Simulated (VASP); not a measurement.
# Gap, carriers and strain in CdCl2, part 10 of 11

Wanted: where the band edges of CdCl2 lie, how heavy the carriers are and how strain moves the gap. The start is a computed cell from the Materials Project.

VASP 6.6.1, plane waves and PAW; the level of theory is named at each step.

So far, least gap on mesh and path (eV): step 3 (bands on a dense mesh) 3.40; step 10 (k-mesh 8×8×6, points per path segment 16, strain hydrostatic …) 3.42; step 16 (k-mesh 8×8×6, points per path segment 16, strain along x 0.5 %) 3.39; step 20 (k-mesh 8×8×6, points per path segment 16, strain along y 0.5 %) 3.39; step 22 (k-mesh 8×8×6, points per path segment 16, strain along z -0.5 %) 3.39.

## Step 24: Bands of the strained cell

Level of this step: LDA; plane waves and PAW (Cd, Cl) (VASP).

INCAR

```
SYSTEM = CdCl2
PREC = Accurate
ENCUT = 400
EDIFF = 1E-06
NELM = 100
ISMEAR = 0
SIGMA = 0.02
LREAL = .FALSE.
ALGO = Normal
GGA = CA
NBANDS = 26
LORBIT = 11
LWAVE = .FALSE.
LCHARG = .FALSE.
KPAR = 4
ISIF = 2
```

POSCAR

```
CdCl2
1.0
    3.8576180000      0.0000000000      0.0000000000
    1.9161800000      3.3483750000      0.0000000000
    0.6446740000      0.4710960000      6.1962802650
Cd Cl
1 2
Direct
    0.5000000000      0.5000000000      0.0000000000
    0.8119455698      0.8021943993      0.2230355765
    0.1880544302      0.1978056007      0.7769644235
```

KPOINTS

```
Automatic mesh
0
Gamma
8 8 6
0 0 0
```

KPOINTS_OPT

```
Line mode
16
Line-mode
Reciprocal
  0.00000000   0.00000000   0.50000000 X
  0.00000000   0.00000000   0.00000000 GAMMA

  0.00000000   0.00000000   0.00000000 GAMMA
  0.50000000   0.00000000   0.00000000 Y

  0.50000000   0.00000000   0.50000000 L
  0.00000000   0.00000000   0.00000000 GAMMA

  0.00000000   0.00000000   0.00000000 GAMMA
  0.00000000   0.50000000   0.00000000 Z

  0.00000000   0.50000000   0.50000000 N
  0.00000000   0.00000000   0.00000000 GAMMA

  0.00000000   0.00000000   0.00000000 GAMMA
  0.50000000   0.50000000   0.00000000 M

  0.50000000   0.50000000   0.50000000 R
  0.00000000   0.00000000   0.00000000 GAMMA
```

The projector-augmented-wave data sets are Cd and Cl (LDA family, release 64).

Run with:

```sh
> mpirun -np 4 vasp_std
```

The program printed:

```text
[... set-up lines as in an earlier step ...]
 entering main loop
       N       E                     dE             d eps       ncg     rms          rms(c)
DAV:   1     0.153856231437E+03    0.15386E+03   -0.10488E+04 10264   0.728E+02
DAV:   2    -0.989428147534E+00   -0.15485E+03   -0.14789E+03 12392   0.213E+02
DAV:   3    -0.971124627809E+01   -0.87218E+01   -0.86834E+01 12508   0.520E+01
DAV:   4    -0.978811986829E+01   -0.76874E-01   -0.76850E-01 12748   0.496E+00
[...]
DAV:  11    -0.919184604419E+01    0.35399E-05   -0.10984E-04 12514   0.978E-02    0.292E-02
DAV:  12    -0.919184654685E+01   -0.50265E-06   -0.13034E-05 12156   0.243E-02    0.779E-03
DAV:  13    -0.919184677287E+01   -0.22602E-06   -0.16996E-06 11780   0.120E-02
   1 F= -.91918468E+01 E0= -.91918468E+01  d E =-.267580E-32
 Start KPOINTS_OPT (optional k-point list driver)
k-point batch [1-112\112]
       N       E                     dE             ncg
DAV:   1     0.429531367098E+04   -0.36052E+05     5864
DAV:   2    -0.132605843117E+05   -0.17556E+05     7010
DAV:   3    -0.142814793147E+05   -0.10209E+04     7088
DAV:   4    -0.142905670733E+05   -0.90878E+01     7166
DAV:   5    -0.142907046882E+05   -0.13761E+00     7282
DAV:   6    -0.142907075057E+05   -0.28175E-02     7104
DAV:   7    -0.142907075715E+05   -0.65766E-04     7264
DAV:   8    -0.142907075729E+05   -0.13870E-05     5340
DAV:   9    -0.142907075731E+05   -0.21202E-06     4598
```

The job ended after 37 s (4 MPI ranks of Intel Xeon 6975P-C (Granite Rapids), shared host; peak memory 1.8 GiB).

Parts of OUTCAR (step 24):

```text
  Total       -1.0968540     -1.1316622     -0.5470301      0.0269398     -0.0019735      0.0022252
  in kB      -21.9571034    -22.6539028    -10.9505887      0.5392875     -0.0395069      0.0445453
  external PRESSURE =     -18.5205317 kB  Pullay stress =       0.0000000 kB

 POSITION                                       TOTAL-FORCE (eV/Angst)
 -----------------------------------------------------------------------------------
      2.88690      1.67419      0.00000         0.000000     -0.000000      0.000000
      4.81311      2.79112      1.38199        -0.001556      0.001156     -0.002581
      1.60536      1.02835      4.81429         0.001556     -0.001156      0.002581
 -----------------------------------------------------------------------------------
    total drift:                                0.000000      0.000000     -0.000000

  FREE ENERGIE OF THE ION-ELECTRON SYSTEM (eV)
  ---------------------------------------------------
  free  energy   TOTEN  =        -9.1918467729 eV

  energy  without entropy=       -9.1918467729  energy(sigma->0) =       -9.19184677

[... 2 parts as in an earlier step ...]

[... 1 further part left out ...]
[key lines of the parts left out:]
E-fermi :  -0.8976
```

The electronic bands at the labelled points (eV, zero at the valence-band top; v1 is the highest filled band, c1 the lowest empty one):

```
          point     v4     v3     v2     v1    c1    c2    c3    c4
              X  -0.73  -0.67  -0.07  -0.03  4.27  5.81  8.93  8.94
0.53 of the way  -0.68  -0.60  -0.07  -0.06  3.79  5.92  8.93  8.97
              Γ  -0.65  -0.26  -0.12  -0.05  3.42  5.96  8.93  9.02
0.47 of the way  -1.11  -0.99  -0.21  -0.06  4.71  6.94  7.99  9.63
              Y  -1.64  -1.47  -0.29  -0.06  4.85  7.00  9.04  9.68
      jump to L  -1.61  -1.09  -0.17  -0.07  4.60  6.68  9.40  9.40
0.47 of the way  -1.21  -1.09  -0.18  -0.08  4.94  6.57  8.46  9.66
              Γ  -0.65  -0.26  -0.12  -0.05  3.42  5.96  8.93  9.02
0.47 of the way  -1.12  -1.00  -0.22  -0.06  4.71  6.96  7.98  9.63
              Z  -1.64  -1.44  -0.34  -0.05  4.85  7.05  9.07  9.68
      jump to N  -1.60  -1.12  -0.14  -0.05  4.59  6.64  9.37  9.42
0.47 of the way  -1.21  -1.09  -0.15  -0.08  4.92  6.58  8.44  9.67
              Γ  -0.65  -0.26  -0.12  -0.05  3.42  5.96  8.93  9.02
0.47 of the way  -1.14  -0.93  -0.13  -0.07  4.67  6.76  8.03  9.56
              M  -1.68  -1.43  -0.04  -0.02  4.66  6.68  8.65  9.56
      jump to R  -1.60  -1.10  -0.38  -0.16  4.74  7.05  8.97  9.79
0.53 of the way  -1.08  -0.96  -0.34  -0.14  4.66  7.09  7.99  9.56
              Γ  -0.65  -0.26  -0.12  -0.05  3.42  5.96  8.93  9.02
```

Of the projections kept (Cd, Cl), the largest for each band there; the rest of the weight can lie on other orbitals:

```
point       v4       v3       v2       v1       c1       c2       c3       c4
    X  Cl 0.97  Cl 0.97  Cl 0.85  Cl 0.85  Cl 0.53  Cd 0.57  Cd 0.93  Cd 0.93
    Γ  Cl 0.97  Cl 0.99  Cl 0.85  Cl 0.85  Cd 0.52  Cd 0.70  Cd 0.92  Cd 0.92
    Y  Cl 0.93  Cl 0.95  Cl 0.88  Cl 0.87  Cd 0.63  Cd 0.58  Cd 0.54  Cd 0.66
    L  Cl 0.93  Cl 0.95  Cl 0.88  Cl 0.88  Cd 0.64  Cd 0.53  Cd 0.84  Cd 0.78
    Γ  Cl 0.97  Cl 0.99  Cl 0.85  Cl 0.85  Cd 0.52  Cd 0.70  Cd 0.92  Cd 0.92
    Z  Cl 0.93  Cl 0.95  Cl 0.88  Cl 0.87  Cd 0.63  Cd 0.57  Cd 0.54  Cd 0.68
```

For the least gap on mesh and path, step 8 gave 3.40 eV; this run, with strain along z 0.5 %, gives 3.42 eV.

## Step 25: Deformation of the gap

This step: gap under strain, LDA; plane waves and PAW (VASP 6.6.1).

The slopes are differences of the gaps above.

This step runs nothing: it gathers the runs above.

Linear strain along the axis, or along all three; slopes differ where strain splits an edge or moves it to another point. Gap under strain:

```
     strain  gap at -0.5 % (eV)  gap unstrained (eV)  gap at +0.5 % (eV)  slope under compression (eV per unit strain)  slope under tension (eV per unit strain)
hydrostatic               3.421                3.405               3.388                                          -3.2                                      -3.4
    along x               3.422                3.405               3.389                                         -3.38                                     -3.26
    along y                3.42                3.405                3.39                                            -3                                     -2.86
    along z               3.391                3.405               3.418                                          2.82                                      2.68
```

## Step 26: Orbitals for bands with HSE06

This step: PBE; plane waves and PAW (Cd, Cl) (VASP 6.6.1).

The hybrid starts from PBE orbitals, which saves many expensive cycles.

INCAR

```
SYSTEM = CdCl2
PREC = Accurate
ENCUT = 400
EDIFF = 1E-05
NELM = 100
ISMEAR = 0
SIGMA = 0.02
LREAL = .FALSE.
ALGO = Normal
GGA = PE
NBANDS = 19
LORBIT = 11
LWAVE = .TRUE.
LCHARG = .FALSE.
KPAR = 4
```

POSCAR

```
CdCl2
1.0
    3.8576180000      0.0000000000      0.0000000000
    1.9161800000      3.3483750000      0.0000000000
    0.6446740000      0.4710960000      6.1654530000
Cd Cl
1 2
Direct
    0.5000000000      0.5000000000      0.0000000000
    0.8119801272      0.8019492621      0.2241240807
    0.1880198728      0.1980507379      0.7758759193
```

KPOINTS

```
Automatic mesh
0
Gamma
4 4 4
0 0 0
```

Run with:

```sh
> mpirun -np 4 vasp_std
```

The program printed:

```text
[banner, memory and clock lines left out]
running    4 mpi-ranks, on    1 nodes
 distrk:  each k-point on    1 cores,    4 groups
 distr:  one band on    1 cores,    1 groups

 POSCAR found type information on POSCAR CdCl
 POSCAR found :  2 types and       3 ions
|                                                                             |
|               ----> ADVICE to this user running VASP <----                  |
|                                                                             |
|     You enforced a specific xc type in the INCAR file but a different       |
|     [... a line on the potential file left out ...]
|     I HOPE YOU KNOW WHAT YOU ARE DOING!                                     |
|                                                                             |

 LDA part: xc-table for (Slater+PW92), standard interpolation
 POSCAR, INCAR and KPOINTS ok, starting setup
 FFT: planning ... GRIDC
 FFT: planning ... GRID_SOFT
 FFT: planning ... GRID
 WAVECAR not read
 entering main loop
       N       E                     dE             d eps       ncg     rms          rms(c)
DAV:   1     0.156917896299E+03    0.15692E+03   -0.11077E+04  1368   0.100E+03
DAV:   2     0.107866306036E+01   -0.15584E+03   -0.15104E+03  1646   0.267E+02
DAV:   3    -0.820791677119E+01   -0.92866E+01   -0.92569E+01  1591   0.671E+01
DAV:   4    -0.830586795263E+01   -0.97951E-01   -0.97925E-01  1797   0.717E+00
DAV:   5    -0.830723089547E+01   -0.13629E-02   -0.13629E-02  1711   0.796E-01    0.956E+00
DAV:   6    -0.769485924906E+01    0.61237E+00   -0.96270E-01  1735   0.117E+01    0.768E+00
DAV:   7    -0.763915170862E+01    0.55708E-01   -0.39067E-01  1578   0.479E+00    0.305E+00
DAV:   8    -0.763516459437E+01    0.39871E-02   -0.70650E-02  1608   0.305E+00    0.591E-01
DAV:   9    -0.763456008946E+01    0.60450E-03   -0.52258E-03  1648   0.102E+00    0.244E-01
DAV:  10    -0.763474484917E+01   -0.18476E-03   -0.67709E-04  1581   0.191E-01    0.434E-02
DAV:  11    -0.763478549894E+01   -0.40650E-04   -0.12790E-04  1561   0.151E-01    0.428E-02
DAV:  12    -0.763479739778E+01   -0.11899E-04   -0.20785E-05  1402   0.451E-02    0.590E-03
DAV:  13    -0.763479781766E+01   -0.41988E-06   -0.43986E-06   831   0.243E-02
   1 F= -.76347978E+01 E0= -.76347978E+01  d E =-.735513E-18
 writing wavefunctions
```

Run time: 5.6 s. Hardware: 4 MPI ranks; peak memory 0.73 GiB.

From OUTCAR (step 26):

```text
   k-points           NKPTS =     36   k-points in BZ     NKDIM =     36   number of bands    NBANDS=     19

   NELECT =      26.0000    total number of electrons

 E-fermi :  -0.6810

 k-point     1 :       0.0000    0.0000    0.0000
  band No.  band energies     occupation
    ...
      9      -1.4777      2.00000
     10      -1.4359      2.00000
     11      -1.0412      2.00000
     12      -0.9235      2.00000
     13      -0.8603      2.00000
     14       2.9300      0.00000
     15       5.5124      0.00000
     16       8.3840      0.00000
     17       8.4776      0.00000
     18       9.4471      0.00000
    ...

  Total        1.2874451      1.2745885      1.2917101      0.0066622     -0.0086550     -0.0003047
  in kB       25.9012672     25.6426122     25.9870716      0.1340320     -0.1741233     -0.0061298
  external PRESSURE =      25.8436503 kB  Pullay stress =       0.0000000 kB

 POSITION                                       TOTAL-FORCE (eV/Angst)
 -----------------------------------------------------------------------------------
      2.88690      1.67419      0.00000        -0.000000     -0.000000      0.000000
      4.81348      2.79081      1.38183         0.001128      0.007063      0.447234
      1.60500      1.02866      4.78363        -0.001128     -0.007063     -0.447234
 -----------------------------------------------------------------------------------
    total drift:                                0.000000      0.000000      0.000000

  FREE ENERGIE OF THE ION-ELECTRON SYSTEM (eV)
  ---------------------------------------------------
  free  energy   TOTEN  =        -7.6347978177 eV

  energy  without entropy=       -7.6347978177  energy(sigma->0) =       -7.63479782

[... 6 parts as in an earlier step ...]

[... 10 further parts left out ...]
```

The PAW data sets were made with LDA, a small mismatch for this functional.

A gap read on the k-mesh alone can miss the band edges.

Numbers from this step:

```yaml
bands: 19
irreducible_k_points: 36
free_energy_toten: -7.635 eV
fermi_energy: -0.681 eV
pressure: 2.584 GPa
valence_top_at_k: 0.25, 0.5, 0.25
gap_on_the_k_mesh: 3.727 eV
least_direct_gap_on_the_k_mesh: 3.790 eV
```

Force by atom:

```
atom  x (eV/Å)  y (eV/Å)  z (eV/Å)   size
 Cd1     0.000     0.000     0.000  0.000
 Cl2     0.001     0.007     0.447  0.447
 Cl3    -0.001    -0.007    -0.447  0.447
```

At this level the gap is 3.73 eV on the k-mesh of the self-consistent run, which can miss the band edges.

(Part 10 of 11 ends here.)

[Lines on the potential files, build, host, timing and source positions are cut from VASP's logs without a mark.]

[Logs are printed without paths, hosts, clocks, repeated set-up lines and the standing remarks that a program may print on its own settings, such as how far it seeks lower states.]

[Hosts, paths, dates, database ids (printed as entryN), source tags and the programs' standing remarks are cut or masked in the printed files.]

[In band tables of VASP the shares of atoms and orbitals are scaled to a sum of 1 inside the atoms' spheres.]
